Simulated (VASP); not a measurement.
# TlBi3 in VASP: further runs, part 2 of 2

VASP 6.6.1. The steps go on from the part before.

## (3) Single point, PBEsol (strained and its atoms moved)

Contents of INCAR:

```
ALGO = Normal ; EDIFF = 1E-6
ENCUT = 520 ; GGA = PS
ISIF = 2 ; ISMEAR = 0
LASPH = True ; LCHARG = False
LREAL = False ; LWAVE = False
NBANDS = 37 ; NELM = 100
PREC = Accurate ; SIGMA = 0.1
```

Contents of KPOINTS:

```
k-points
0
Gamma
  8 8 8
```

Contents of POSCAR:

```
TlBi3
1.0
    4.9337371797      0.0000000000      0.0000000000
    0.0000000000      4.7826828297      0.0000000000
    0.0000000000      0.0000000000      4.9337371797
Tl Bi
1 3
Direct
    0.0000000000      0.0026796537      0.0000000000
    0.0000000000      0.4944088617      0.5000000000
    0.5000000000      0.0085026229      0.5000000000
    0.5000000000      0.4944088617      0.0000000000
```

Potentials or basis: VASP PAW PBE potentials, release 64 (Tl_d, Bi_d).

Command:

```sh
> cat potpaw_PBE.64/Tl_d/POTCAR potpaw_PBE.64/Bi_d/POTCAR > POTCAR
> mpirun -np 1 vasp_std > vasp.out
```

OUTCAR:

```text
EDIFF = 1E-6
   ENCUT = 520
   GGA = PS
   ISIF = 2
   ISMEAR = 0
   LASPH = True
   LREAL = False
   NELM = 100
   PREC = Accurate

 ion  position               nearest neighbor table
   1  0.000  0.003  0.000-   2 3.41   4 3.41   2 3.41   4 3.41   4 3.46   2 3.46   2 3.46   4 3.46
                             3 3.49   3 3.49   3 3.49   3 3.49
   2  0.000  0.494  0.500-   3 3.39   3 3.39   1 3.41   1 3.41   1 3.46   1 3.46   3 3.48   3 3.48
                             4 3.49   4 3.49   4 3.49   4 3.49
   3  0.500  0.009  0.500-   2 3.39   4 3.39   4 3.39   2 3.39   4 3.48   4 3.48   2 3.48   2 3.48
                             1 3.49   1 3.49   1 3.49   1 3.49
   4  0.500  0.494  0.000-   3 3.39   3 3.39   1 3.41   1 3.41   1 3.46   1 3.46   3 3.48   3 3.48
                             2 3.49   2 3.49   2 3.49   2 3.49

  LATTYP: Found a simple tetragonal cell.
 ALAT       =     4.9337371797
 C/A-ratio  =     0.9693833813

  Lattice vectors:

 A1 = (  -4.9337371797,   0.0000000000,   0.0000000000)
 A2 = (   0.0000000000,   0.0000000000,   4.9337371797)
 A3 = (   0.0000000000,   4.7826828297,   0.0000000000)

Analysis of symmetry for initial positions (statically):
=====================================================================
 Subroutine PRICEL returns:
 Original cell was already a primitive cell.

 Routine SETGRP: Setting up the symmetry group for a
 simple tetragonal supercell.

 Subroutine GETGRP returns: Found  8 space group operations
 (whereof  8 operations were pure point group operations)
 out of a pool of 16 trial point group operations.

The static configuration has the point symmetry C_4v.

Analysis of symmetry for dynamics (positions and initial velocities):
=====================================================================
 Subroutine PRICEL returns:
 Original cell was already a primitive cell.

 Routine SETGRP: Setting up the symmetry group for a
 simple tetragonal supercell.
[... 122 lines left out ...]
   EMIN   =  10.00;   EMAX   =-10.00  energy-range for DOS
   EFERMI =   0.00;   METHOD = LEGACY
   ISMEAR =     0;   SIGMA  =   0.10  broadening in eV -4-tet -1-fermi 0-gaus
   EFERMI_NEDOS =   21; number of points for ismear=-14 and -15
   IALGO  =     38    algorithm
   IMIX   =      4    mixing-type and parameters
     AMIX     =   0.40;   BMIX     =  1.00
     AMIX_MAG =   1.60;   BMIX_MAG =  1.00
  volume/ion in A,a.u.               =      29.10       196.41
  Fermi-wavevector in a.u.,A,eV,Ry     =   1.297806  2.452497 22.916283  1.684299
  Thomas-Fermi vector in A             =   2.429174
   LORBIT       =      0    0 simple, 1 ext, 2 COOP (PROOUT), +10 PAW based schemes
   GGA     = PS    functional components
   LHFCALC =     F    Hartree Fock is set to
   AEXX    =    0.0000 exact exchange contribution
   IVDW    =     0    specifies the selected vdW correction
   LEPSILON=     F    determine dielectric tensor
   LRPA    =     F    only Hartree local field effects (RPA)
 non-spin polarized calculation
 Gauss-broadening in eV      SIGMA  =   0.10
  energy-cutoff  :      520.00
  volume of cell :      116.42
 maximum number of plane-waves:      3168
 NGX is ok and might be reduce to    40
   NGX = 19   NGY = 17   NGZ = 19

 number of electron      57.9999983 magnetization

 Free energy of the ion-electron system (eV)
  ---------------------------------------------------
  ext. energy  EPLUGINS =         0.00000000
  ---------------------------------------------------
  free energy    TOTEN  =       -15.33020037 eV

  energy without entropy =      -15.32145725  energy(sigma->0) =      -15.32582881

 E-fermi :   8.0466     XC(G=0): -10.6412

 val. band max:        8.0406056029   @ k =   0.5000   0.0000   0.1250
 cond. band min:       8.0477335190   @ k =   0.3750   0.0000   0.3750
 fundamental gap:      0.0071279161
 Fermi energy:         8.0465859758

 k-point     1 :       0.0000    0.0000    0.0000
  band No.  band energies     occupation
      1     -15.0012      2.00000
      2     -15.0012      2.00000
      3     -14.9837      2.00000
      4     -14.9724      2.00000
      5     -14.9082      2.00000
      6     -14.8931      2.00000
[... 949 lines left out ...]
     36      13.5231      0.00000
     37      16.0205      0.00000

 [... further k-points ...]
[... 5 lines left out ...]
  --------------------------------------------------------------------------------------
  -------------------------------------------------------------------------------------
  Total        1.2951177      1.4247897      1.2951177      0.0000000      0.0000000      0.0000000
  in kB       17.8236321     19.6082004     17.8236321      0.0000000      0.0000000      0.0000000
  external PRESSURE =      18.4184882 kB  Pullay stress =       0.0000000 kB

 VOLUME and BASIS-vectors are now :
 -----------------------------------------------------------------------------
  energy-cutoff  :      520.00
  volume of cell :      116.42
      direct lattice vectors                 reciprocal lattice vectors
     4.933737180  0.000000000  0.000000000     0.202686111  0.000000000  0.000000000
     0.000000000  4.782682830  0.000000000     0.000000000  0.209087668  0.000000000
     0.000000000  0.000000000  4.933737180     0.000000000  0.000000000  0.202686111

 POSITION                                       TOTAL-FORCE (eV/Angst)
 -----------------------------------------------------------------------------------
      0.00000      0.01282      0.00000         0.000000     -0.151603     -0.000000
      0.00000      2.36460      2.46687         0.000000      0.121288     -0.000000
      2.46687      0.04067      2.46687         0.000000     -0.090973      0.000000
      2.46687      2.36460      0.00000         0.000000      0.121288      0.000000
 -----------------------------------------------------------------------------------
    total drift:                               -0.000000      0.000191     -0.000000

  FREE ENERGIE OF THE ION-ELECTRON SYSTEM (eV)
  ---------------------------------------------------
  free  energy   TOTEN  =       -15.3302003730 eV

  energy  without entropy=      -15.3214572525  energy(sigma->0) =      -15.32582881
```

OSZICAR:

```text
N       E                     dE             d eps       ncg     rms          rms(c)
DAV:   1     0.647117305815E+03    0.64712E+03   -0.30130E+04  5550   0.190E+03
DAV:   2     0.531380531038E+02   -0.59398E+03   -0.58296E+03  5582   0.529E+02
DAV:   3    -0.123749184433E+02   -0.65513E+02   -0.64169E+02  6422   0.185E+02
DAV:   4    -0.152376179072E+02   -0.28627E+01   -0.28520E+01  6227   0.385E+01
DAV:   5    -0.153848166682E+02   -0.14720E+00   -0.14719E+00  7804   0.847E+00    0.358E+00
DAV:   6    -0.153411496955E+02    0.43667E-01   -0.10386E-01  6679   0.271E+00    0.237E+00
DAV:   7    -0.153309980356E+02    0.10152E-01   -0.54257E-02  6733   0.199E+00    0.490E-01
DAV:   8    -0.153301791816E+02    0.81885E-03   -0.63773E-03  6158   0.722E-01    0.329E-02
DAV:   9    -0.153302025656E+02   -0.23384E-04   -0.29783E-04  8066   0.144E-01    0.210E-02
DAV:  10    -0.153302006005E+02    0.19650E-05   -0.27266E-05  6268   0.592E-02    0.653E-03
DAV:  11    -0.153302003730E+02    0.22758E-06   -0.46160E-06  5381   0.202E-02
   1 F= -.15330200E+02 E0= -.15325829E+02  d E =-.874312E-02
```

Wall time 2.3 min (1 thread of AMD EPYC 9R45 (Zen 5), shared host); peak memory 0.38 GiB.

What came out:

- Free energy: -15.3302 eV
- Pressure: 1.8 GPa
- Largest force: 0.152 eV/Å
- Band gap on the k mesh: zero (band 29 reaches 11.54 eV, above the bottom of band 30 at 7.21 eV)

Forces in eV/Å, atoms in the order of the input:
```
Tl   0.000 -0.152  0.000
Bi   0.000  0.121  0.000
Bi   0.000 -0.091  0.000
Bi   0.000  0.121  0.000
```

Stress tensor (GPa, compression positive):
```
1.78 0.00 0.00
0.00 1.96 0.00
0.00 0.00 1.78
```

Caveat: the cell differs from its parent crystal (strained and its atoms moved); the PAW data sets were made with another functional, which shifts forces and pressure a little; spin-orbit coupling is left out, which moves the levels of the heavy elements.

## (4) Single point, PBEsol (strained)

Contents of INCAR:

```
SYSTEM = TlBi3
  PREC = Accurate
  ENCUT = 520
  EDIFF = 1E-6
  ISMEAR = 0
  SIGMA = 0.1
  LREAL = .False.
  LASPH = .True.
  NELM = 100
  ALGO = Normal
  ISIF = 2
  LWAVE = .False.
  LCHARG = .True.
  GGA = PS
  LELF = .True.
  LVHAR = .True.
  NBANDS = 37
```

Contents of KPOINTS:

```
regular mesh
0
Gamma
  8 8 8
  0 0 0
```

Contents of POSCAR:

```
TlBi3
1.0
    5.1591606214      0.0000000000      0.0000000000
    0.0000000000      5.1591606214      0.0000000000
    0.0000000000      0.0000000000      5.1591606214
Tl Bi
1 3
Direct
    0.0000000000      0.0000000000      0.0000000000
    0.0000000000      0.5000000000      0.5000000000
    0.5000000000      0.0000000000      0.5000000000
    0.5000000000      0.5000000000      0.0000000000
```

Command:

```sh
> cat potpaw_PBE.64/Tl_d/POTCAR potpaw_PBE.64/Bi_d/POTCAR > POTCAR
> mpirun -np 1 vasp_std > vasp.out
```

It took 73 s on 1 thread of AMD EPYC 9R45 (Zen 5), shared host; peak memory 0.3 GiB.

Results (log left out):

- Free energy: -15.0673 eV
- Pressure: -5.0 GPa
- Band gap on the k mesh: zero (band 29 reaches 9.14 eV, above the bottom of band 30 at 5.29 eV)

Levels at points of the mesh, in eV from the Fermi level:
```tsv
k point	band 27	band 28	band 29	band 30	band 31	band 32
(0.00, 0.00, 0.00)	-3.46	0.54	0.54	0.54	1.66	1.66
(0.50, 0.00, 0.00)	-1.47	-1.47	-0.59	-0.53	0.76	1.64
(0.50, 0.50, 0.00)	-1.66	-1.27	-0.85	-0.60	-0.60	1.47
(0.50, 0.50, 0.50)	-4.00	-4.00	3.06	3.06	3.15	3.15
```

Caveat: the cell differs from its parent crystal (strained); the PAW data sets were made with another functional, which shifts forces and pressure a little; spin-orbit coupling is left out, which moves the levels of the heavy elements.

## (5) Summary

| cell | gap on the mesh (eV) | pressure (GPa) |
| --- | --- | --- |
| a = 4.902 Å, 4 atoms | none | 1.1 |
| a = 4.934, b = 4.783 Å, 4 atoms | none | 1.8 |
| a = 5.159 Å, 4 atoms | none | -5.0 |

Alike in all rows: task single point; level PBEsol; potentials or basis VASP PAW PBE potentials, release 64 (Tl_d, Bi_d); no spin polarisation; k mesh 8 × 8 × 8; cutoff (eV) 520; smearing gaussian 0.1 eV.

Caveats: the PAW data sets were made with another functional, which shifts forces and pressure a little; spin-orbit coupling is left out, which moves the levels of the heavy elements.

Total energies depend on the potentials used, so only differences within one code and one set of settings carry meaning.
